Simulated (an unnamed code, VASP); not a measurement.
# ZrO2: VASP beside the unnamed code, part 3 of 3

One calculation is typed for both programs; each brings its own data sets. How far apart do they land? The cell is taken from a series of runs on this material, whose earlier steps may have relaxed, scaled, displaced or heated it; both programs get it as it stands.

VASP 6.6.1 and the unnamed code.

So far: Starting point; VASP: zone-centre phonons, LDA.

### 3. The unnamed code: zone-centre phonons, LDA

Level of this step: the unnamed code beside VASP: Kohn-Sham DFT, plane waves, LDA (unnamed code).

The unnamed code runs on its PAW soft_1 files.

The same cell, functional (in two slightly different forms) and mesh now go to the unnamed code, which takes its cutoff from its data sets.

File input.yaml:

```yaml
crystal:
  lattice:
    - [3.5381010155, 0.0, 0.0]
    - [0.0, 3.5381010155, 0.0]
    - [0.0, 0.0, 5.0661525404]
  atoms:
    - { symbol: O, position: [0.0, 0.5, 0.211427193] }
    - { symbol: O, position: [0.0, 0.5, 0.711427193] }
    - { symbol: O, position: [0.5, 0.0, 0.288572807] }
    - { symbol: O, position: [0.5, 0.0, 0.788572807] }
    - { symbol: Zr, position: [0.0, 0.0, 0.0] }
    - { symbol: Zr, position: [0.5, 0.5, 0.5] }
kpoints:
  mp_grid: { grid: [8, 8, 6] }
hamiltonian:
  xc: lda
  pseudopotentials: { kind: paw, paw: { folder: soft_1 }, xc_functional: pbe }
scf:
  occupations: { method: fixed }
output:
  eigenvalues: true
phonons:
  method: dfpt
  dielectric: true
  rigid_motions: translations
```

The run is started by

```sh
$ dft run input.yaml --threads 8 --pin off --max-ram 16384MiB --backend cpu --events-out ev --progress --plain --runs-dir out
```

Numbers of over 12 decimals in the logs are rounded to 6 here.

Log:

```text
Engine: dft, aarch64-unknown-linux-gnu
Pseudopotentials: kind: paw
Pseudopotential: O, paw, valence charge 6, recommended cutoff 420 eV (normal), soft_1/O.paw
Pseudopotential: Zr, paw, valence charge 12, recommended cutoff 420 eV (normal), soft_1/Zr.paw
Functional definition: SPW92
  exchange = slater_x
  correlation = pw_c
Crystal: 6 atoms, lattice volume = 63.419 Å³
Basis set: ecut = 420 eV, 1245 PW (Γ), exchange–correlation on 48×48×72 points (8 copies of the dense FFT grid, shifted against one another)
Bands: 30, of which v1, the nominal top of the filled ones, is band 24 counted from 1 (23 counted from 0)
Symmetry: 16 space group operations
k-points: 196 of 384 (irreducible under 1 space group operation, time reversal used)
Non-local potential: O, projectors of the file, l = 0: 2, l = 1: 2, l = 2: 1
Non-local potential: Zr, projectors of the file, l = 0: 3, l = 1: 2, l = 2: 2, l = 3: 1
PAW form: soft (Blöchl's): semilocal exchange-correlation on the pseudo side does not see the compensation charge
PAW frozen core: O, regenerated for the run's functional, and the local potential with it (the file was generated under x = pbe(κ = 0.804, μ = 0.219515), c = pbe(β = 0.066725))
PAW frozen core: Zr, regenerated for the run's functional, and the local potential with it (the file was generated under x = pbe(κ = 0.804, μ = 0.219515), c = pbe(β = 0.066725))
PAW one-centre angular grid: O, 110 points (default); XC on 64 Gauss nodes
PAW one-centre angular grid: Zr, 590 points (default); XC on 64 Gauss nodes
Initial density: superposition of atomic densities (chi_scale 0.1, normalization cell, long waves kept (reshape's long-wave potential 0.00 eV rms))
Initial wavefunctions: pseudopotential atomic-orbital guess
Functional: x = slater, c = lda
SCF iter   1: F=—  HF=-10387.614921 eV  |F-HF|=—  |Δ(HF+E_count)|=         —  Δρ=5.79e-2  dr2=1.89e0  ethr=3.10e-3  ⟨swp⟩=4.1  Hψ=22051  notcnv=0  defer=409
preconditioner: auto → Resta (q_TF=auto, 2.605 Å⁻¹)  ε∞=4.3  [insulator: Δε(μ)=4.233 eV  Ē_g=17.107 eV  n_scr=20 (ndim 8)  ℏωp=30.9 eV  f_vac=0.000  ε∞_Penn≈4.3]
SCF iter   2: F=—  HF=-10387.353492 eV  |F-HF|=—  |Δ(HF+E_count)|=   2.61e-1  Δρ=3.30e-2  dr2=5.21e-1  ethr=3.10e-3  ⟨swp⟩=2.9  Hψ=10790  notcnv=0  defer=649
SCF iter   3: F=—  HF=-10387.264506 eV  |F-HF|=—  |Δ(HF+E_count)|=   8.90e-2  Δρ=1.39e-2  dr2=1.42e-1  ethr=1.08e-3  ⟨swp⟩=2.2  Hψ=8858  notcnv=0  defer=566
SCF iter   4: F=—  HF=-10387.233372 eV  |F-HF|=—  |Δ(HF+E_count)|=   3.11e-2  Δρ=3.23e-3  dr2=5.41e-3  ethr=2.96e-4  ⟨swp⟩=2.0  Hψ=9016  notcnv=0  defer=777
SCF iter   5: F=—  HF=-10387.234111 eV  |F-HF|=—  |Δ(HF+E_count)|=   7.39e-4  Δρ=4.47e-4  dr2=1.25e-4  ethr=1.13e-5  ⟨swp⟩=2.9  Hψ=9441  notcnv=0  defer=784
SCF iter   6: F=—  HF=-10387.234153 eV  |F-HF|=—  |Δ(HF+E_count)|=   4.28e-5  Δρ=8.84e-5  dr2=3.09e-6  ethr=2.60e-7  ⟨swp⟩=2.9  Hψ=11467  notcnv=0  defer=394
SCF iter   7: F=—  HF=-10387.234155 eV  |F-HF|=—  |Δ(HF+E_count)|=   1.28e-6  Δρ=1.52e-5  dr2=7.27e-8  ethr=6.43e-9  ⟨swp⟩=2.2  Hψ=9649  notcnv=0  defer=392
SCF iter   8: F=—  HF=-10387.234155 eV  |F-HF|=—  |Δ(HF+E_count)|=   4.08e-8  Δρ=1.65e-6  dr2=8.94e-10  ethr=1.51e-10  ⟨swp⟩=2.0  Hψ=8624  notcnv=0  defer=392
SCF iter   9: F=-10387.234155 eV  HF=-10387.234155 eV  |F-HF|=0.00e0  |Δ(HF+E_count)|=  5.53e-10  Δρ=2.38e-7  dr2=1.85e-11  ethr=1.00e-12  ⟨swp⟩=12.4  Hψ=34825  notcnv=0
SCF 1 converged in 9 iterations: F = -10387.234155 eV  dr2 = 1.85e-11
  greatest PAW one-centre occupation: 0.994 electrons in one spin orbital (limit 2), on the Zr atom at site 5 (counted from 0), in its partial waves of l = 0
DFPT response loops at Γ: preconditioner auto → none (the input reference at scf.mixing.eps_inf says where Resta's filter doesn't serve); β = 0.50; Broyden in place of MSR1
SCF converged after 9 iterations
Free energy (F): -10387.234155 eV
Harris-Foulkes:  -10387.234155 eV  (|F-HF|=0.00e0)
Internal energy: -10387.234155 eV  (E = F + TS)
E sigma→0 (E₀):  -10387.234155 eV
Fermi energy:    11.859987 eV
--- Per-component energies (eV) ---
  E_band       = -109.079436
  E_kinetic    = 1315.167493
  E_local      = -2186.712579  (includes V_loc(G=0)·N_el)
  E_nonlocal   = 369.985973
  E_hartree    = 749.677738
  E_xc         = -594.800922
  E_vxc        = -734.924534  (∫ρ·V_xc dr)
  E_paw        = -6324.407606  (= ΣΔE_a)
  E_vpaw       = -371.954532  (= ΣTr[D̂ρ^β])
  E_aug_tail   = 0.003133  (compensation charges beyond the density's cutoff)
  E_ewald      = -3717.275871
  E_core_change = 1.128486  (= ΣΔE_core)
  E_smearing   = -0.000000  (= −TS)
  E_closure    = -0.000000  (closes the sum)
  Σ components = -10387.234155   (vs F -10387.234155, Δ=0.00e0)
--- Band table (eV; the first three rows and the last of 196) ---
  k-point 0: bands = [... 20 lower, 11.4753, 11.6782, 11.6782, 11.7069, 15.8193, 16.3217, 16.7134, 17.2662, ... 2 higher]
  k-point 1: bands = [... 20 lower, 10.8907, 11.3184, 11.7044, 11.7044, 15.8996, 16.4426, 16.8177, 17.1469, ... 2 higher]
  k-point 2: bands = [... 20 lower, 11.2687, 11.2687, 11.7541, 11.7541, 16.1285, 16.7326, 16.8422, 16.9927, ... 2 higher]
  k-point 195: bands = [... 20 lower, 10.5062, 10.5062, 11.8600, 11.8600, 17.1433, 17.1433, 17.3513, 17.3513, ... 2 higher]
--- Phonons (Γ-DFPT): 5 representative perturbations + reference, on 196 of 384 k-points (Σ response iterations 16) ---
  k mesh reduced under 1 symmetry operation, with k and −k counted as one. Each operation leaves every solved perturbation unchanged. A smaller set is not considered because the run solves the response to a homogeneous field
  ASR residual: 1.404e-4 → 0.000e0 eV/Å²; symmetrization residual: 1.488e-5 eV/Å²
  ASR residual per site (eV/Å²): 7.83e-5 7.83e-5 7.83e-5 7.83e-5 1.40e-4 1.40e-4
  Γ frequencies (cm⁻¹): 0.00 0.00 0.00 149.87 149.87 171.52 171.52 252.94 336.30 339.54 444.36 444.36 483.36 483.36 609.40 657.51 657.51 679.32
  ε∞ (high-frequency dielectric tensor):
        5.761091     0.000000     0.000000
        0.000000     5.761091     0.000000
        0.000000     0.000000     5.318850
  ε⁰ (static dielectric tensor: ions relaxed, cell fixed):
       41.770978     0.000000     0.000000
        0.000000    41.770978     0.000000
        0.000000     0.000000    20.582094
  ε⁰ − ε∞ (ionic part):
       36.009888     0.000000     0.000000
        0.000000    36.009888     0.000000
        0.000000     0.000000    15.263244
  softest optical mode at Γ: 149.87 cm⁻¹; the repairs (sum rule, projections) moved no ω² at Γ by more than (2.43 cm⁻¹)²
  Born effective charges Z* (e; rows j = field, columns β = displacement):
    site 0:
        -2.25318   -0.00000   -0.00000
        -0.00000   -3.49019    0.00000
         0.00000    0.00000   -2.59140
    site 1:
        -3.49019    0.00000   -0.00000
         0.00000   -2.25318    0.00000
         0.00000    0.00000   -2.59140
    site 2:
        -2.25318   -0.00000   -0.00000
        -0.00000   -3.49019    0.00000
        -0.00000   -0.00000   -2.59140
    site 3:
        -3.49019    0.00000   -0.00000
         0.00000   -2.25318    0.00000
        -0.00000   -0.00000   -2.59140
    site 4:
         5.74337    0.00000    0.00000
        -0.00000    5.74337    0.00000
        -0.00000    0.00000    5.18280
    site 5:
[...]
Z* charge neutrality: 1.921e-5 e pre-enforcement
  k-mesh period / interband length: 30.4 Å / 1.49 Å = 20.44 at k = (0.0000, 0.0000, 0.0000), direct gap 4.112 eV — 14 or more, which is no proof of convergence
  optical modes at Γ without the LO–TO term, one row a degenerate level:
      ω (cm⁻¹)  modes    IR ((D/Å)²/amu)
[...]
optical modes at Γ + LO–TO along q̂ = [1.0000, 0.0000, 0.0000]:
      ω (cm⁻¹)  modes    IR ((D/Å)²/amu)
[...]
optical modes at Γ + LO–TO along q̂ = [0.0000, 1.0000, 0.0000]:
      ω (cm⁻¹)  modes    IR ((D/Å)²/amu)
[...]
optical modes at Γ + LO–TO along q̂ = [0.0000, 0.0000, 1.0000]:
      ω (cm⁻¹)  modes    IR ((D/Å)²/amu)
[...]
252.94      1             0.0000
        336.30      1             0.0000
        444.36      2            82.1579
        483.36      2             0.0000
        609.40      1             0.0000
        657.51      2             0.0000
        667.92      1            52.3215
        679.32      1             0.0000
```

The job ended after 50 s (8 threads of Arm Neoverse V1, shared host; peak memory 1.7 GiB).

### 4. Differences

Known differences besides the potentials themselves: the two LDA forms differ slightly; fixed occupations in the unnamed code, narrow Gaussian smearing in VASP; the cutoff is 420 eV in the unnamed code and 600 eV in VASP; VASP's log shows a relativistic correction to its local exchange, the unnamed code's none. Total energies have different zeros and are not compared.

The two programs side by side:

```
                                     quantity  unnamed  VASP  difference
                                        ε∞ xx    5.76   5.77     -0.19 %
                                        ε∞ yy    5.76   5.77     -0.19 %
                                        ε∞ zz    5.32   5.33     -0.13 %
 Born charge of O1 (mean of the diagonal) (e)   -2.78  -2.78        0.00
Born charge of Zr5 (mean of the diagonal) (e)    5.56   5.55        0.00
                   optical mode 1 to 2 (cm⁻¹)   149.9  153.4     -2.32 %
                   optical mode 3 to 4 (cm⁻¹)   171.5  174.3     -1.61 %
                        optical mode 5 (cm⁻¹)   252.9  259.6     -2.57 %
                        optical mode 6 (cm⁻¹)   336.3  337.8     -0.43 %
                        optical mode 7 (cm⁻¹)   339.5  345.6     -1.75 %
                   optical mode 8 to 9 (cm⁻¹)   444.4  454.1     -2.15 %
                 optical mode 10 to 11 (cm⁻¹)   483.4  485.5     -0.44 %
                       optical mode 12 (cm⁻¹)   609.4  612.6     -0.52 %
                 optical mode 13 to 14 (cm⁻¹)   657.5  664.4     -1.04 %
                       optical mode 15 (cm⁻¹)   679.3  681.7     -0.35 %
```

Modes are paired by rising frequency, not by their patterns, so a pair may set unlike modes beside each other; they are those without the splitting of longitudinal modes.

### 5. Summary of results

```yaml
r_m_s_difference_of_the_optical_zone_centre_modes_each_program_s_sorted_by_frequency_zone_centre_phonons_lda: 5.4 cm⁻¹
difference_in_optical_mode_5_zone_centre_phonons_lda: -2.6 %
```

What this shows: The r.m.s. difference of the optical zone-centre modes, each program's sorted by frequency is 5.4 cm⁻¹ (zone-centre phonons, LDA). Among the rows given in per cent, the largest difference of the zone-centre phonons, LDA pair is in optical mode 5, -2.6 %. Such differences can come from data sets, numerical settings and the points named under the comparisons, not from the functional's error against experiment.

[Lines on the potential files, build, host, timing and source positions are cut from VASP's logs without a mark.]

[Logs are printed without paths, hosts, clocks, repeated set-up lines and the standing remarks that a program may print on its own settings, such as how far it seeks lower states.]

[Hosts, paths, dates, database ids (printed as entryN), source tags and the programs' standing remarks are cut or masked in the printed files.]

[VASP runs that did not converge can be left out without a line of their own.]
